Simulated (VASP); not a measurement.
Input of a VASP 6.6.1 run:

INCAR

```
PREC = Accurate
ENCUT = 520
EDIFF = 1E-6
ISMEAR = -1
SIGMA = 0.05
LREAL = F
LASPH = T
NELM = 100
ALGO = Normal
ISIF = 2
LWAVE = F
LCHARG = F
GGA = PS
NBANDS = 26
```

The input KPOINTS:

```
regular mesh
0
Gamma
  4 4 4
```

POSCAR

```
K3Rb
1.0
    0.0000000000      5.3091083220      5.3091083220
    5.3091083220      0.0000000000      5.3091083220
    5.3091083220      5.3091083220      0.0000000000
K Rb
3 1
Direct
    0.2500000000      0.2500000000      0.2500000000
    0.7500000000      0.7500000000      0.7500000000
    0.5000000000      0.5000000000      0.5000000000
    0.0000000000      0.0000000000      0.0000000000
```

Potentials or basis: VASP PAW PBE potentials, release 64 (K_sv, Rb_sv).

Command:

```console
$ cat potpaw_PBE.64/K_sv/POTCAR potpaw_PBE.64/Rb_sv/POTCAR > POTCAR
$ mpirun -np 1 vasp_std > vasp.out
```

Q: Predict the pressure.

A: 0.0 GPa.

Q: Estimate the band gap on the k mesh.

A: Zero (bands 18 and 19 overlap by 1.67 eV).

Caveat: the PAW data sets were made with another functional, which shifts forces and pressure a little.

The PBEsol single point behind this (4 atoms in its input) took 1.7 min of wall time on one MPI rank of Intel Xeon 8259CL. The host was shared with other jobs.
